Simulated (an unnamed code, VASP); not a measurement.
# Cross-check of BaAs2Pd2 between VASP and the unnamed code, part 2 of 3

One calculation is typed for both programs; each brings its own data sets. How far apart do they land? The cell is taken from a series of runs on this material, whose earlier steps may have relaxed, scaled, displaced or heated it; both programs get it as it stands.

VASP 6.6.1 and the unnamed code.

So far: Set-up; VASP: zone-centre phonons, PBEsol.

## 2. VASP: zone-centre phonons, PBEsol (continued)

Level of this step: PBEsol; plane waves and PAW (Ba_sv, As, Pd) (VASP).

OUTCAR, selected parts (step 2):

```text
ion  position               nearest neighbor table
   1  0.000  0.000  0.000-   2 3.39   3 3.39   2 3.39   3 3.39   2 3.39   3 3.39   2 3.39   3 3.39
                             5 3.54   5 3.54   4 3.54   5 3.54   4 3.54   4 3.54   4 3.54   5 3.54
   2  0.500  0.500  0.742-   4 2.55   5 2.55   4 2.55   5 2.55   3 2.71   3 2.89   1 3.39   1 3.39
                             1 3.39   1 3.39
   3  0.500  0.500  0.258-   4 2.55   5 2.55   4 2.55   5 2.55   2 2.71   2 2.89   1 3.39   1 3.39
                             1 3.39   1 3.39
   4  0.500  0.000  0.500-   2 2.55   3 2.55   2 2.55   3 2.55   5 3.06   5 3.06   5 3.06   5 3.06
                             1 3.54   1 3.54   1 3.54   1 3.54
   5  0.000  0.500  0.500-   2 2.55   3 2.55   2 2.55   3 2.55   4 3.06   4 3.06   4 3.06   4 3.06
                             1 3.54   1 3.54   1 3.54   1 3.54

  LATTYP: Found a simple tetragonal cell.
 ALAT       =     4.3316781035
 C/A-ratio  =     1.2912169069

 Subroutine GETGRP returns: Found 16 space group operations
 (whereof 16 operations were pure point group operations)

The static configuration has the point symmetry D_4h.

 Found     60 irreducible k-points:

   k-points           NKPTS =     60   k-points in BZ     NKDIM =     60   number of bands    NBANDS=     26

   dimension x,y,z NGX =    32 NGY =   32 NGZ =   42
   dimension x,y,z NGXF=    64 NGYF=   64 NGZF=   84

   ENCUT  =  500.0 eV  36.75 Ry    6.06 a.u.   7.90  7.90 10.20*2*pi/ulx,y,z

   NELECT =      40.0000    total number of electrons

 k-points in reciprocal lattice and weights: Automatic mesh
   0.00000000  0.00000000  0.00000000       0.003
   0.12500000  0.00000000  0.00000000       0.010
   0.25000000  0.00000000  0.00000000       0.010
   0.37500000  0.00000000  0.00000000       0.010
   0.50000000  0.00000000  0.00000000       0.005
   0.12500000  0.12500000  0.00000000       0.010
   0.25000000  0.12500000  0.00000000       0.021
   0.37500000  0.12500000  0.00000000       0.021
   0.50000000  0.12500000  0.00000000       0.010
[...]
0.50000000  0.37500000  0.50000000       0.010
   0.50000000  0.50000000  0.50000000       0.003

 average (electrostatic) potential at core
       1 -33.2670       2 -48.4736       3 -48.4736       4 -74.2202       5 -74.2202

 POSITION                                       TOTAL-FORCE (eV/Angst)
 -----------------------------------------------------------------------------------
      0.00000      0.00000      0.00000        -0.000000     -0.000000      0.000000
      2.16584      2.16584      4.14944         0.000000      0.000000      0.010185
      2.16584      2.16584      1.44370        -0.000000      0.000000     -0.010185
      2.16584      0.00000      2.79657        -0.000000     -0.000000      0.000000
      0.00000      2.16584      2.79657        -0.000000     -0.000000      0.000000
 -----------------------------------------------------------------------------------
    total drift:                                0.000000      0.000000     -0.000000

 Eigenvectors and eigenvalues of the dynamical matrix
 ----------------------------------------------------

   1 f  =    6.529996 THz    41.029175 2PiTHz  217.817221 cm-1    27.005881 meV
             X         Y         Z           dx          dy          dz
      0.000000  0.000000  0.000000     0.023237    0.123375    0.000000
      2.165839  2.165839  4.149437    -0.088453   -0.469636   -0.000000
      2.165839  2.165839  1.443699    -0.088453   -0.469636    0.000000
      2.165839  0.000000  2.796568    -0.011867    0.710939    0.000000
      0.000000  2.165839  2.796568     0.133901   -0.063006    0.000000

   2 f  =    6.529996 THz    41.029175 2PiTHz  217.817221 cm-1    27.005881 meV
             X         Y         Z           dx          dy          dz
      0.000000  0.000000  0.000000    -0.123375    0.023237   -0.000000
      2.165839  2.165839  4.149437     0.469636   -0.088453    0.000000
      2.165839  2.165839  1.443699     0.469636   -0.088453   -0.000000
      2.165839  0.000000  2.796568     0.063006    0.133901   -0.000000
      0.000000  2.165839  2.796568    -0.710939   -0.011867   -0.000000

   3 f  =    6.192190 THz    38.906677 2PiTHz  206.549223 cm-1    25.608828 meV
             X         Y         Z           dx          dy          dz
      0.000000  0.000000  0.000000    -0.000000    0.000000   -0.000000
      2.165839  2.165839  4.149437     0.000000    0.000000   -0.707107
      2.165839  2.165839  1.443699    -0.000000   -0.000000    0.707107
      2.165839  0.000000  2.796568     0.000000   -0.000000    0.000000
      0.000000  2.165839  2.796568    -0.000000    0.000000   -0.000000

   4 f  =    4.964564 THz    31.193274 2PiTHz  165.600021 cm-1    20.531777 meV
             X         Y         Z           dx          dy          dz
      0.000000  0.000000  0.000000    -0.000000    0.000000   -0.000000
      2.165839  2.165839  4.149437    -0.533537    0.464045   -0.000000
      2.165839  2.165839  1.443699     0.533537   -0.464045   -0.000000
      2.165839  0.000000  2.796568     0.000000   -0.000000    0.000000
      0.000000  2.165839  2.796568    -0.000000    0.000000    0.000000

   5 f  =    4.964564 THz    31.193274 2PiTHz  165.600021 cm-1    20.531777 meV
             X         Y         Z           dx          dy          dz
      0.000000  0.000000  0.000000    -0.000000   -0.000000    0.000000
      2.165839  2.165839  4.149437    -0.464045   -0.533537   -0.000000
      2.165839  2.165839  1.443699     0.464045    0.533537    0.000000
      2.165839  0.000000  2.796568    -0.000000    0.000000    0.000000
      0.000000  2.165839  2.796568    -0.000000    0.000000    0.000000

   6 f  =    4.210240 THz    26.453719 2PiTHz  140.438494 cm-1    17.412146 meV
             X         Y         Z           dx          dy          dz
      0.000000  0.000000  0.000000     0.000000   -0.000000    0.165213
      2.165839  2.165839  4.149437    -0.000000   -0.000000    0.486299
      2.165839  2.165839  1.443699    -0.000000   -0.000000    0.486299
      2.165839  0.000000  2.796568    -0.000000    0.000000   -0.499866
      0.000000  2.165839  2.796568    -0.000000    0.000000   -0.499866

   7 f  =    3.098420 THz    19.467946 2PiTHz  103.352161 cm-1    12.814029 meV
             X         Y         Z           dx          dy          dz
      0.000000  0.000000  0.000000    -0.000000   -0.000000   -0.000000
      2.165839  2.165839  4.149437     0.000000    0.000000    0.000000
      2.165839  2.165839  1.443699     0.000000    0.000000    0.000000
      2.165839  0.000000  2.796568     0.000000    0.000000   -0.707107
      0.000000  2.165839  2.796568     0.000000    0.000000    0.707107

   8 f  =    3.068845 THz    19.282120 2PiTHz  102.365641 cm-1    12.691716 meV
             X         Y         Z           dx          dy          dz
      0.000000  0.000000  0.000000     0.197206    0.810028   -0.000000
      2.165839  2.165839  4.149437    -0.050090   -0.205745    0.000000
      2.165839  2.165839  1.443699    -0.050090   -0.205745    0.000000
      2.165839  0.000000  2.796568    -0.036210   -0.425578   -0.000000
      0.000000  2.165839  2.796568    -0.103609   -0.148732    0.000000

   9 f  =    3.068845 THz    19.282120 2PiTHz  102.365641 cm-1    12.691716 meV
             X         Y         Z           dx          dy          dz
      0.000000  0.000000  0.000000     0.810028   -0.197206   -0.000000
      2.165839  2.165839  4.149437    -0.205745    0.050090    0.000000
      2.165839  2.165839  1.443699    -0.205745    0.050090    0.000000
      2.165839  0.000000  2.796568    -0.148732    0.103609   -0.000000
      0.000000  2.165839  2.796568    -0.425578    0.036210    0.000000

  10 f  =    2.834534 THz    17.809904 2PiTHz   94.549887 cm-1    11.722687 meV
             X         Y         Z           dx          dy          dz
      0.000000  0.000000  0.000000    -0.000000   -0.000000   -0.835185
      2.165839  2.165839  4.149437    -0.000000    0.000000    0.338555
      2.165839  2.165839  1.443699    -0.000000    0.000000    0.338555
      2.165839  0.000000  2.796568     0.000000    0.000000    0.191346
      0.000000  2.165839  2.796568     0.000000   -0.000000    0.191346

  11 f  =    2.528429 THz    15.886586 2PiTHz   84.339300 cm-1    10.456736 meV
             X         Y         Z           dx          dy          dz
      0.000000  0.000000  0.000000    -0.018443    0.120252    0.000000
      2.165839  2.165839  4.149437    -0.042039    0.274101   -0.000000
      2.165839  2.165839  1.443699    -0.042039    0.274101   -0.000000
      2.165839  0.000000  2.796568     0.132124    0.264920   -0.000000
      0.000000  2.165839  2.796568    -0.040631   -0.861459   -0.000000

  12 f  =    2.528429 THz    15.886586 2PiTHz   84.339300 cm-1    10.456736 meV
             X         Y         Z           dx          dy          dz
      0.000000  0.000000  0.000000     0.120252    0.018443   -0.000000
      2.165839  2.165839  4.149437     0.274101    0.042039    0.000000
      2.165839  2.165839  1.443699     0.274101    0.042039    0.000000
      2.165839  0.000000  2.796568    -0.861459    0.040631    0.000000
      0.000000  2.165839  2.796568     0.264920   -0.132124    0.000000

  13 f/i=    0.000866 THz     0.005442 2PiTHz    0.028890 cm-1     0.003582 meV
             X         Y         Z           dx          dy          dz
      0.000000  0.000000  0.000000    -0.251405    0.459562    0.000000
      2.165839  2.165839  4.149437    -0.185802    0.339642    0.000000
      2.165839  2.165839  1.443699    -0.185802    0.339642    0.000000
      2.165839  0.000000  2.796568    -0.221440    0.404848    0.000000
      0.000000  2.165839  2.796568    -0.221473    0.404787    0.000000

  14 f/i=    0.000866 THz     0.005442 2PiTHz    0.028890 cm-1     0.003582 meV
             X         Y         Z           dx          dy          dz
      0.000000  0.000000  0.000000     0.459562    0.251405    0.000000
      2.165839  2.165839  4.149437     0.339642    0.185802    0.000000
      2.165839  2.165839  1.443699     0.339642    0.185802    0.000000
      2.165839  0.000000  2.796568     0.404787    0.221473    0.000000
      0.000000  2.165839  2.796568     0.404848    0.221440    0.000000

  15 f/i=    0.008258 THz     0.051886 2PiTHz    0.275455 cm-1     0.034152 meV
             X         Y         Z           dx          dy          dz
      0.000000  0.000000  0.000000    -0.000000   -0.000000    0.524566
      2.165839  2.165839  4.149437    -0.000000   -0.000000    0.385868
      2.165839  2.165839  1.443699    -0.000000   -0.000000    0.385868
      2.165839  0.000000  2.796568    -0.000000   -0.000000    0.462083
      0.000000  2.165839  2.796568    -0.000000   -0.000000    0.462083

 ELASTIC MODULI CONTR FROM IONIC RELAXATION (kBar)
 Direction    XX          YY          ZZ          XY          YZ          ZX
 --------------------------------------------------------------------------------
 XX         -91.2408    -91.2408   -223.3099      0.0000     -0.0000      0.0000
 YY         -91.2408    -91.2408   -223.3099      0.0000     -0.0000      0.0000
 ZZ        -223.3099   -223.3099   -546.5462      0.0000     -0.0000      0.0000
 XY           0.0000      0.0000      0.0000      0.0000      0.0000      0.0000
 YZ          -0.0000     -0.0000     -0.0000      0.0000    -26.3817     -0.0000
 ZX           0.0000      0.0000      0.0000      0.0000     -0.0000    -26.4784
 --------------------------------------------------------------------------------
```

Harder data sets than Ba_sv exist (the GW ones), and pressures, volumes and forces can shift noticeably with them.

(Part 2 of 3 ends here.)

[Lines on the potential files, build, host, timing and source positions are cut from VASP's logs without a mark.]

[Logs are printed without paths, hosts, clocks, repeated set-up lines and the standing remarks that a program may print on its own settings, such as how far it seeks lower states.]

[Hosts, paths, dates, database ids (printed as entryN), source tags and the programs' standing remarks are cut or masked in the printed files.]

[VASP runs that did not converge can be left out without a line of their own.]
